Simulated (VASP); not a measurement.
Write the native input for VASP 6.6.1 that does the following.

| Quantity | Value |
| --- | --- |
| Task | single point |
| Functional | r2SCAN |
| Potentials or basis | VASP PAW PBE potentials, release 64 (Mn_pv, Zn) |
| Cutoff | 520 eV |
| k mesh | 12 × 12 × 7 |
| Occupations | fermi-dirac, width 0.1 eV |
| Spin | collinear spin, ferromagnetic start |
| Starting moments | [5.2, 0.0] μB |
| Dipole correction | no |
| Further INCAR settings | ALGO = Normal; EDIFF = 1e-06; NBANDS = 24 |

Crystal: MnZn.

```xyz
2
Lattice="2.6876 0.0000 0.0000 -1.3438 2.3276 0.0000 0.0000 0.0000 4.4778" Properties=species:S:1:pos:R:3 pbc="T T T"
Mn    1.3438    0.7759    2.2389
Zn    0.0000    1.5517    0.0000
```

The input as run:

POSCAR

```
MnZn
1.0
    2.6876388705      0.0000000000      0.0000000000
   -1.3438245226      2.3275661389      0.0000000000
    0.0000000000      0.0000000000      4.4778379957
Mn Zn
1 1
Direct
    0.6666666667      0.3333333333      0.5000000000
    0.3333333333      0.6666666667      0.0000000000
```

INCAR.step1

```
  PREC = Accurate
  ENCUT = 520
  ISMEAR = -1
  SIGMA = 0.1
  LREAL = F
  LASPH = T
  NELM = 150
  ISPIN = 2
  MAGMOM = 5.2 0
  LMAXMIX = 4
  NBANDS = 24
  GGA = PE
  ALGO = Normal
  EDIFF = 1E-4
  LWAVE = T
  LCHARG = F
```

INCAR.step2

```
  PREC = Accurate
  ENCUT = 520
  EDIFF = 1E-6
  ISMEAR = -1
  SIGMA = 0.1
  LREAL = F
  LASPH = T
  NELM = 150
  ALGO = Normal
  ISIF = 2
  LWAVE = F
  LCHARG = T
  ISPIN = 2
  MAGMOM = 5.2 0
  LORBIT = 11
  LMAXMIX = 4
  METAGGA = R2SCAN
  LMIXTAU = T
  LELF = T
  LVHAR = T
  NBANDS = 24
  ISTART = 1
```

KPOINTS

```
regular mesh
0
Gamma
  12 12 7
```

Potentials or basis: VASP PAW PBE potentials, release 64 (Mn_pv, Zn).

Launch:

```bash
$ cat potpaw_PBE.64/Mn_pv/POTCAR potpaw_PBE.64/Zn/POTCAR > POTCAR
$ cp INCAR.step1 INCAR
$ mpirun -np 1 vasp_std > vasp.out
$ cp INCAR.step2 INCAR
$ mpirun -np 1 vasp_std > vasp.out
```

Results of the run:

```yaml
Pressure: 3.6 GPa
Net_moment: 3.62 μB per cell
Site_moments: Mn +3.62; Zn -0.08 μB
Valence_electrons_inside_the_program's_atomic_spheres: Mn 11.60; Zn 10.87
```

Caveat: the stress differs along the axes, from -3 to 7 GPa; the PAW data sets were made with another functional, which shifts forces and pressure a little.

It took 6.1 min on 1 thread of Intel(R) Xeon(R) Platinum 8488C (Sapphire Rapids) (shared host), peak memory 0.21 GiB.
